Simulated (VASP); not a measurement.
**VASP on Al2O3 (Corundum): levels and jobs varied**

Several runs on Al2O3 (Corundum), each with its own level, job or cell. The steps: reference run, a single point (PBE, through ASE), bands along the symmetry lines (optB88-vdW, cell compressed), changed input, relaxing cell and atoms (PBE + D3, atoms displaced), total and projected DOS (revPBE + TS), changed input and self-consistent run (PBE, through ASE). The start is a cell from a database of measured crystal structures.

Main program and level: VASP 6.6.1; PBE; plane waves and PAW (Al, O), in the first sound run; inputs show where later runs differ.

The experiments to compare with:

“Multi-petahertz electron interference in Cr:Al2O3 solid-state material” (2018, pmc:5906618) quotes from earlier work for Al2O3, alpha (corundum) (high-purity reference sample): band gap (optical band gap of host from absorption) 8.7 eV [literature value quoted for a high-purity sample; optical absorption edge, temperature …].

Report form: the programs' logs are mostly left out.

### 1. Starting point

The structure is trigonal, space group R-3c (No. 167). Conventional cell: a = 4.760 Å, b = 4.760 Å, c = 12.996 Å, α = 90.00°, β = 90.00°, γ = 120.00°. Al has 6 O at 1.85 to 1.97 Å nearest. Nearest to O lie 4 Al at 1.85 to 1.97 Å. Farther neighbours and most contacts between anions are not listed.

Structure file:

```xyz
10
Lattice="2.3803 1.3742 4.3319 -2.3803 1.3742 4.3319 0.0000 -2.7485 4.3319" Properties=species:S:1:pos:R:3 pbc="T T T"
Al    0.0000    0.0000   11.0743
Al    0.0000    0.0000    8.4191
Al    0.0000    0.0000    1.9213
Al    0.0000    0.0000    4.5765
O    -1.6503   -0.1099    5.4148
O     0.7300    1.4841    5.4148
O     0.9203   -1.3742    5.4148
O     1.6503    0.1099    7.5808
O    -0.7300   -1.4841    7.5808
O    -0.9203    1.3742    7.5808
```

### 2. Reference run

A single point gives energy, forces and stress at these settings. PBE, the usual starting point, adds the gradient of the density.

Contents of INCAR:

```
SYSTEM = Al2O3
PREC = Accurate
ENCUT = 520
EDIFF = 1E-06
NELM = 100
ISMEAR = -1
SIGMA = 0.05
LREAL = .FALSE.
ALGO = Normal
GGA = PE
NBANDS = 34
LORBIT = 11
LWAVE = .FALSE.
LCHARG = .FALSE.
KPAR = 4
ISIF = 2
```

Contents of POSCAR:

```
Al2O3
1.0
    2.3802500000      1.3742379782      4.3318666667
   -2.3802500000      1.3742379782      4.3318666667
    0.0000000000     -2.7484759565      4.3318666667
Al O
4 6
Direct
    0.8521600000      0.8521600000      0.8521600000
    0.6478400000      0.6478400000      0.6478400000
    0.1478400000      0.1478400000      0.1478400000
    0.3521600000      0.3521600000      0.3521600000
    0.0566800000      0.7500000000      0.4433200000
    0.7500000000      0.4433200000      0.0566800000
    0.4433200000      0.0566800000      0.7500000000
    0.9433200000      0.2500000000      0.5566800000
    0.2500000000      0.5566800000      0.9433200000
    0.5566800000      0.9433200000      0.2500000000
```

Contents of KPOINTS:

```
Automatic mesh
0
Gamma
7 7 7
0 0 0
```

The projector-augmented-wave data sets are Al and O (PBE family, release 64).

Run with:

```
mpirun -np 4 vasp_std
```

Elapsed: 85 s, on 4 MPI ranks of AMD EPYC 7R43, shared host; peak memory 1 GiB; 5.6 min of CPU time.

The gap is read on the k-mesh alone, so it is an upper bound where the band edges lie off the mesh. At this level the cell is under a pressure of 7.2 GPa, so at these settings it is away from equilibrium.

Numbers from this step:

```
SCF cycles                     : 13
electrons                      : 48
bands                          : 34
irreducible k-points           : 44
symmetry operations            : 12
free energy (TOTEN)            : -74.7515 eV
Fermi energy                   : 7.281 eV
pressure                       : 7.196 GPa
metallic                       : no
valence top at k               : 0, 0, 0
conduction bottom at k         : 0, 0, 0
least direct gap at k          : 0, 0, 0
gap on the k-mesh              : 6.215 eV
least direct gap on the k-mesh : 6.215 eV
```

The pressure is 7.20 GPa and the largest force 0.026 eV/Å, so the cell is not at a minimum at these settings.

### 3. A single point (PBE, through ASE)

This step: PBE; plane waves and PAW (Al_GW, O_GW) (VASP 6.6.1).

A single point gives energy, forces and stress at these settings.

Contents of run.py:

```python
import numpy as np
from ase.calculators.vasp import Vasp
from ase import Atoms
from ase.dft.bandgap import bandgap

atoms = Atoms(['Al', 'Al', 'Al', 'Al', 'O', 'O', 'O', 'O', 'O', 'O'],
              cell=[[2.38025, 1.37423798, 4.33186667], [-2.38025, 1.37423798, 4.33186667], [0.0, -2.74847596, 4.33186667]],
              scaled_positions=[[0.85216, 0.85216, 0.85216], [0.64784, 0.64784, 0.64784], [0.14784, 0.14784, 0.14784], [0.35216, 0.35216, 0.35216], [0.05668, 0.75, 0.44332], [0.75, 0.44332, 0.05668], [0.44332, 0.05668, 0.75], [0.94332, 0.25, 0.55668], [0.25, 0.55668, 0.94332], [0.55668, 0.94332, 0.25]],
              pbc=True)

calc = Vasp(
    xc='pbe',
    pp='PBE',
    prec='Accurate',
    encut=540,
    ediff=1e-06,
    nelm=100,
    ismear=0,
    sigma=0.05,
    lreal=False,
    algo='Normal',
    nbands=34,
    lorbit=11,
    lwave=False,
    lcharg=False,
    kpar=4,
    isif=2,
    pp_version='64',
    setups={'Al': '_GW', 'O': '_GW'},
    kpts=(5, 5, 5),
    gamma=True,
    txt='vasp.out',
)
atoms.calc = calc

print("energy (eV):", round(atoms.get_potential_energy(), 6))
print("Fermi level (eV):", round(calc.get_fermi_level(), 4))
print("forces (eV/A):")
print(np.round(atoms.get_forces(), 4))
print("stress (GPa, Voigt, tension positive):", np.round(atoms.get_stress() * 160.21766, 3))
gap, p1, p2 = bandgap(calc, direct=False)
print("gap on the mesh (eV):", round(gap, 4))
```

PAW data sets: Al_GW and O_GW (PBE family, release 64).

Run with:

```
export ASE_VASP_COMMAND="mpirun -np 4 vasp_std"
python run.py
```

Run time: 52 s. Hardware: 4 MPI ranks; peak memory 0.91 GiB.

At this level the cell is under a pressure of 6.4 GPa, so at these settings it is away from equilibrium.

Numbers from this step:

| Quantity | Value |
| --- | --- |
| SCF cycles | 14 |
| irreducible k-points | 19 |
| free energy (TOTEN) | -75.0278 eV |
| Fermi energy | 5.362 eV |
| pressure | 6.392 GPa |
| gap on the k-mesh | 6.220 eV |
| least direct gap on the k-mesh | 6.220 eV |

The pressure is 6.39 GPa and the largest force 0.026 eV/Å, so the cell is not at a minimum at these settings.

### 4. Bands along the symmetry lines (optB88-vdW, cell compressed), changed input

This step: optB88-vdW, spin-polarised from a ferromagnetic start; plane waves and PAW (Al, O) (VASP 6.6.1).

The mesh alone shows little of the dispersion and can miss band extrema, so KPOINTS_OPT adds a path through the symmetry points after the self-consistent cycle. optB88-vdW pairs nonlocal correlation with a B88-type exchange refitted to the binding of molecular dimers. LUSE_VDW switches on a nonlocal correlation term for dispersion. Some settings are moved from the usual, to see what they do.

Contents of INCAR:

```
SYSTEM = Al2O3
PREC = Accurate
ENCUT = 520
EDIFF = 1E-06
NELM = 100
ISMEAR = -4
SIGMA = 0.005
LREAL = .FALSE.
ALGO = Normal
GGA = BO
AGGAC = 0
LUSE_VDW = .TRUE.
PARAM1 = 0.1833333333
PARAM2 = 0.22
LASPH = .TRUE.
NBANDS = 53
ISPIN = 2
MAGMOM = 0.5 0.5 0.5 0.5 0 0 0 0 0 0
LORBIT = 11
LWAVE = .FALSE.
LCHARG = .FALSE.
KPAR = 4
NELECT = 48.02
```

POSCAR: that of step 2 with these lines changed.

```diff
@@ -2,5 +2,5 @@
 1.0
-    2.3802500000      1.3742379782      4.3318666667
-   -2.3802500000      1.3742379782      4.3318666667
-    0.0000000000     -2.7484759565      4.3318666667
+    2.3480805160      1.3556649179      4.2733207511
+   -2.3480805160      1.3556649179      4.2733207511
+    0.0000000000     -2.7113298360      4.2733207511
 Al O
```

Contents of KPOINTS:

```
Automatic mesh
0
Gamma
5 5 5
0 0 0
```

Contents of KPOINTS_OPT:

```
Line mode
12
Line-mode
Reciprocal
  0.00000000   0.00000000   0.00000000 GAMMA
  0.50000000   0.00000000   0.00000000 L

  0.50000000   0.00000000   0.00000000 L
  0.50000000   0.23376048  -0.23376048 B1

  0.76623952   0.50000000   0.23376048 B
  0.50000000   0.50000000   0.50000000 Z

  0.50000000   0.50000000   0.50000000 Z
  0.00000000   0.00000000   0.00000000 GAMMA

  0.00000000   0.00000000   0.00000000 GAMMA
  0.36688024   0.00000000  -0.36688024 X

  0.63311976   0.36688024   0.00000000 Q
  0.50000000   0.50000000   0.00000000 F

  0.50000000   0.50000000   0.00000000 F
  0.63311976   0.63311976   0.23376048 P1

  0.63311976   0.63311976   0.23376048 P1
  0.50000000   0.50000000   0.50000000 Z

  0.50000000   0.00000000   0.00000000 L
  0.76623952   0.36688024   0.36688024 P
```

Potentials, in the order of the species: Al and O (PBE family, release 64).

Run with:

```
mpirun -np 4 vasp_std
```

Elapsed: 8.4 min, on 4 MPI ranks; peak memory 2.6 GiB; 33 min of CPU time.

The run converged; its settings lie outside those of the reference runs, so its numbers are set aside.

Settings moved from the usual: ISMEAR = -4, SIGMA = 0.005 and NELECT = 48.02.

NELECT differs from the neutral count, so the cell is charged against a uniform background: another system, not a numerical setting.

### 5. Relaxing cell and atoms (PBE + D3

This step: PBE with D3, spin-polarised from a ferromagnetic start; plane waves and PAW (Al, O) (VASP 6.6.1).

The start need not lie at this functional's minimum. ISIF = 3 frees volume, shape and positions, and EDIFFG sets the threshold on forces and stress at which the search stops. A dispersion term adds the long-range attraction that semilocal functionals lack. D3 makes the C6 coefficients depend on coordination; zero damping switches the term off at short range.

Contents of INCAR:

```
SYSTEM = Al2O3
PREC = Accurate
ENCUT = 520
EDIFF = 1E-06
NELM = 100
ISMEAR = -1
SIGMA = 0.1
LREAL = .FALSE.
ALGO = Normal
GGA = PE
IVDW = 11
NBANDS = 39
ISPIN = 2
MAGMOM = 0.5 0.5 0.5 0.5 0 0 0 0 0 0
LORBIT = 11
LWAVE = .FALSE.
LCHARG = .FALSE.
KPAR = 4
IBRION = 2
NSW = 60
ISIF = 3
EDIFFG = -0.01
```

Contents of POSCAR:

```
Al2O3
1.0
    2.3802500000      1.3742379782      4.3318666667
   -2.3802500000      1.3742379782      4.3318666667
    0.0000000000     -2.7484759565      4.3318666667
Al O
4 6
Direct
    0.8457490000      0.8544030000      0.8516930000
    0.6390710000      0.6389110000      0.6493700000
    0.1367670000      0.1522240000      0.1522670000
    0.3527800000      0.3592080000      0.3494350000
    0.0582960000      0.7605830000      0.4264510000
    0.7604870000      0.4366130000      0.0530210000
    0.4418660000      0.0647350000      0.7454110000
    0.9632470000      0.2488520000      0.5380560000
    0.2419810000      0.5638450000      0.9375090000
    0.5462110000      0.9516150000      0.2546710000
```

KPOINTS is that of step 4.

Run with:

```
mpirun -np 4 vasp_std
```

Elapsed: 22 min, on 4 MPI ranks; peak memory 1.9 GiB; 89 min of CPU time.

Step by step:

```
step  energy less that of the first step (eV)  largest force (eV/Å)  pressure (GPa)  volume (Å³)
   1                                   0.0000                2.0654            5.08        85.02
   2                                  -0.1889                0.7344           -5.05        88.38
   3                                  -0.2462                0.5296           -2.17        87.22
   4                                  -0.2766                0.2093            0.77        86.12
   5                                  -0.2766                0.2093            0.73        86.12
   6                                  -0.2838                0.0927           -0.05        86.39
   7                                  -0.2844                0.0966           -0.32        86.48
   8                                  -0.2855                0.0408            0.12        86.33
   9                                  -0.2855                0.0380            0.06        86.35
  10                                  -0.2857                0.0149           -0.01        86.37
  11                                  -0.2857                0.0161           -0.01        86.37
  12                                  -0.2857                0.0049            0.00        86.37
```

```
     cell as run  before  after  change
           a (Å)   5.130  5.156  +0.5 %
           b (Å)   5.130  5.156  +0.5 %
           c (Å)   5.130  5.156  +0.5 %
           α (°)   55.29  55.30  +0.0 %
           β (°)   55.29  55.31  +0.0 %
           γ (°)   55.29  55.31  +0.0 %
volume (Å³/atom)    8.50   8.64  +1.6 %
```

The atoms that moved most (Å, as changes of fractional coordinates times the final cell):

```
atom      dx      dy      dz  length
  O8  -0.061  -0.063  -0.011   0.088
 Al2  -0.011   0.043   0.061   0.075
  O6  -0.052  -0.001  -0.011   0.053
  O5   0.010  -0.050   0.009   0.052
 O10   0.034   0.030  -0.022   0.050
 Al3   0.026   0.036   0.001   0.044
 Al4   0.004  -0.004  -0.034   0.034
  O9   0.026  -0.001   0.018   0.032
```

The relaxed structure:

```cif
data_structure
_symmetry_space_group_name_H-M 'P 1'
_symmetry_Int_Tables_number 1
_cell_length_a 5.1564
_cell_length_b 5.1561
_cell_length_c 5.1565
_cell_angle_alpha 55.304
_cell_angle_beta 55.310
_cell_angle_gamma 55.309
_cell_volume 86.37
loop_
_atom_site_label
_atom_site_type_symbol
_atom_site_fract_x
_atom_site_fract_y
_atom_site_fract_z
_atom_site_occupancy
Al1 Al 0.85068 0.85509 0.84785 1
Al2 Al 0.64663 0.65105 0.64372 1
Al3 Al 0.14665 0.15106 0.14373 1
Al4 Al 0.35065 0.35520 0.34780 1
O5 O 0.05513 0.75316 0.43922 1
O6 O 0.74869 0.44655 0.05232 1
O7 O 0.44211 0.05966 0.74576 1
O8 O 0.94213 0.25307 0.55241 1
O9 O 0.24864 0.55969 0.93926 1
O10 O 0.55515 0.94646 0.24581 1
```

This step gave:

| Item | Value |
| --- | --- |
| bands | 39 |
| irreducible k-points | 63 |
| symmetry operations | 1 |
| free energy (TOTEN) | -76.3570 eV |
| Fermi energy | 8.183 eV |
| pressure | 0.003779 GPa |
| SCF cycles over all ionic steps | 74 |
| gap on the k-mesh | 6.018 eV |
| least direct gap on the k-mesh | 6.018 eV |

The spin moment in the PAW sphere vanishes on all atoms.

It ends with a largest force of 0.005 eV/Å and a pressure of 0.00 GPa.

### 6. Total and projected DOS (revPBE + TS), changed input

This step: revPBE with TS, spin-polarised from a ferromagnetic start; plane waves and PAW (Al, O) (VASP 6.6.1).

Here the states are counted by energy and projected on the atoms. The mesh is finer than in the run before. revPBE by itself binds more weakly than PBE and expands cells; dispersion terms fitted to it are the larger for that. The Tkatchenko-Scheffler scheme scales free-atom polarisabilities by Hirshfeld volumes. Some settings are moved from the usual, to see what they do.

Contents of INCAR:

```
SYSTEM = Al2O3
PREC = Accurate
ENCUT = 520
EDIFF = 1E-06
NELM = 100
ISMEAR = -5
SIGMA = 0.1
LREAL = .FALSE.
ALGO = Normal
GGA = RE
IVDW = 20
NBANDS = 53
ISPIN = 2
MAGMOM = 0.5 0.5 0.5 0.5 0 0 0 0 0 0
LORBIT = 11
LWAVE = .FALSE.
LCHARG = .FALSE.
KPAR = 4
NEDOS = 2001
NELMDL = -8
```

Contents of POSCAR:

```
Al2O3
1.0
    2.3802500000      1.3742379782      4.3318666667
   -2.3802500000      1.3742379782      4.3318666667
    0.0000000000     -2.7484759565      4.3318666667
Al O
4 6
Direct
    0.8521600000      0.8521600000      0.8521600000
    0.6478400000      0.6478400000      0.6478400000
    0.1478400000      0.1478400000      0.1478400000
    0.3521600000      0.3521600000      0.3521600000
    0.0566800000      0.7500000000      0.4433200000
    0.7500000000      0.4433200000      0.0566800000
    0.4433200000      0.0566800000      0.7500000000
    0.9433200000      0.2500000000      0.5566800000
    0.2500000000      0.5566800000      0.9433200000
    0.5566800000      0.9433200000      0.2500000000
```

Contents of KPOINTS:

```
Automatic mesh
0
Monkhorst-Pack
7 7 7
0 0 0
```

Run with:

```
mpirun -np 4 vasp_std
```

Run time: 4.4 s. Hardware: 4 MPI ranks.

The run ended with an error.

VASP's message: “vdw_forces_TS: ERROR unsupported xc-functional: please define parameter VDW_SR for this functional”. No number of this run is used.

Settings moved from the usual: NELMDL = -8.

### 7. Self-consistent run (PBE, through ASE)

This step: PBE, spin-polarised from a ferromagnetic start; plane waves and PAW (Al, O) (VASP 6.6.1).

Contents of run.py:

```python
import numpy as np
from ase.calculators.vasp import Vasp
from ase.io import read
from ase.dft.bandgap import bandgap

atoms = read('Al2O3.xyz')

calc = Vasp(
    xc='pbe',
    pp='PBE',
    prec='Accurate',
    encut=520,
    ediff=1e-06,
    nelm=100,
    ismear=0,
    sigma=0.05,
    lreal=False,
    algo='Normal',
    nbands=39,
    ispin=2,
    lorbit=11,
    lwave=False,
    lcharg=False,
    kpar=4,
    isif=2,
    pp_version='54',
    setups={'Al': '', 'O': ''},
    kpts=(5, 5, 5),
    gamma=True,
    txt='vasp.out',
    magmom=[0.5, 0.5, 0.5, 0.5, 0.0, 0.0, 0.0, 0.0, 0.0, 0.0],
)
atoms.calc = calc

print("energy (eV):", round(atoms.get_potential_energy(), 6))
print("Fermi level (eV):", round(calc.get_fermi_level(), 4))
print("forces (eV/A):")
print(np.round(atoms.get_forces(), 4))
print("stress (GPa, Voigt, tension positive):", np.round(atoms.get_stress() * 160.21766, 3))
print("magnetic moment (muB):", round(atoms.get_magnetic_moment(), 3))
gap, p1, p2 = bandgap(calc, direct=False)
print("gap on the mesh (eV):", round(gap, 4))
```

Contents of Al2O3.xyz:

```xyz
10
Lattice="2.3802500000 1.3742379782 4.3318666667 -2.3802500000 1.3742379782 4.3318666667 0.0000000000 -2.7484759565 4.3318666667" Properties=species:S:1:pos:R:3 pbc="T T T"
Al     0.0000000000     -0.0000000001     11.0743304961
Al     0.0000000000     -0.0000000001      8.4190695041
Al     0.0000000000      0.0000000000      1.9212695040
Al     0.0000000000      0.0000000000      4.5765304960
O     -1.6502749300     -0.1098840688      5.4148333334
O      0.7299750700      1.4841220469      5.4148333334
O      0.9202998600     -1.3742379783      5.4148333334
O      1.6502749300      0.1098840687      7.5807666667
O     -0.7299750700     -1.4841220470      7.5807666667
O     -0.9202998600      1.3742379782      7.5807666667
```

PAW data sets: Al and O (PBE family, release 54).

Run with:

```
export ASE_VASP_COMMAND="mpirun -np 4 vasp_std"
python run.py
```

It took 85 s on 4 MPI ranks; peak memory 1.2 GiB.

This step gave:

- irreducible k-points: 19
- symmetry operations: 12
- free energy (TOTEN): -74.7515 eV
- Fermi energy: 6.411 eV
- pressure: 7.190 GPa
- gap on the k-mesh: 6.215 eV
- least direct gap on the k-mesh: 6.215 eV

The pressure is 7.19 GPa and the largest force 0.026 eV/Å, so the cell is not at a minimum at these settings.

### 8. Outcome

```yaml
pressure_pbe_7x7x7_mesh: 7.20 GPa (xx, yy, zz: 7.41, 7.41, 6.77)
gap_on_the_k_mesh_pbe_7x7x7_mesh: 6.21 eV
pressure_pbe_5x5x5_mesh: 6.39 GPa (xx, yy, zz: 6.56, 6.56, 6.05)
gap_on_the_k_mesh_pbe_5x5x5_mesh: 6.22 eV
relaxed_volume_pbe_d3_5x5x5_mesh_atoms_displaced_ferromagnetic_start: 8.637 Å³/atom
relaxed_conventional_cell_a_b_c_pbe_d3_5x5x5_mesh_atoms_displaced_ferromagnetic_start: 4.786, 4.786, 13.060 Å; angles 90.0, 90.0, 120.0°
space_group_after_relaxing_within_0p02_a_lengths_above_averaged_to_it: R-3c (No. 167)
pressure_pbe_5x5x5_mesh_ferromagnetic_start: 7.19 GPa (xx, yy, zz: 7.40, 7.40, 6.77)
gap_on_the_k_mesh_pbe_5x5x5_mesh_ferromagnetic_start: 6.21 eV
moment_of_the_cell_pbe_5x5x5_mesh_ferromagnetic_start: 0 μB
```

What this shows: Total energies from different functionals or data sets have different zeros and can't be compared. Gaps read on different meshes can't be compared where a mesh misses the band edge. Not obtained: total and projected DOS (revPBE + TS), changed input, because the run was refused. Relaxing cell and atoms (PBE + D3, atoms displaced): The cell grew by 1.6 % in volume. Semilocal functionals usually underestimate gaps. No search among competing phases was made, and a listed structure need not be the one stable at ambient conditions. All values are for a static lattice at zero temperature.

Comparison with the measured values:

```
                 quantity  measured              PBE
band gap (least gap) (eV)       8.7  6.21 (-2.49 eV)
```

Measured values from pmc:5906618 (2018).

How well it matches: The band gap is off by -2.49 eV: a clear miss. Local and semilocal functionals usually give gaps below the measured ones. An optical gap can lie under the band gap by the exciton's binding. Zero-point and thermal motion shift the measured gap.

[Lines on the potential files, build, host, timing and source positions are cut from VASP's logs without a mark.]

[Logs are printed without paths, hosts, clocks, repeated set-up lines and the standing remarks that a program may print on its own settings, such as how far it seeks lower states.]

[Hosts, paths, dates, database ids (printed as entryN), source tags and the programs' standing remarks are cut or masked in the printed files.]

[A measured line is paired with the nearest computed mode of its activity, which favours agreement.]

[In band tables of VASP the shares of atoms and orbitals are scaled to a sum of 1 inside the atoms' spheres.]
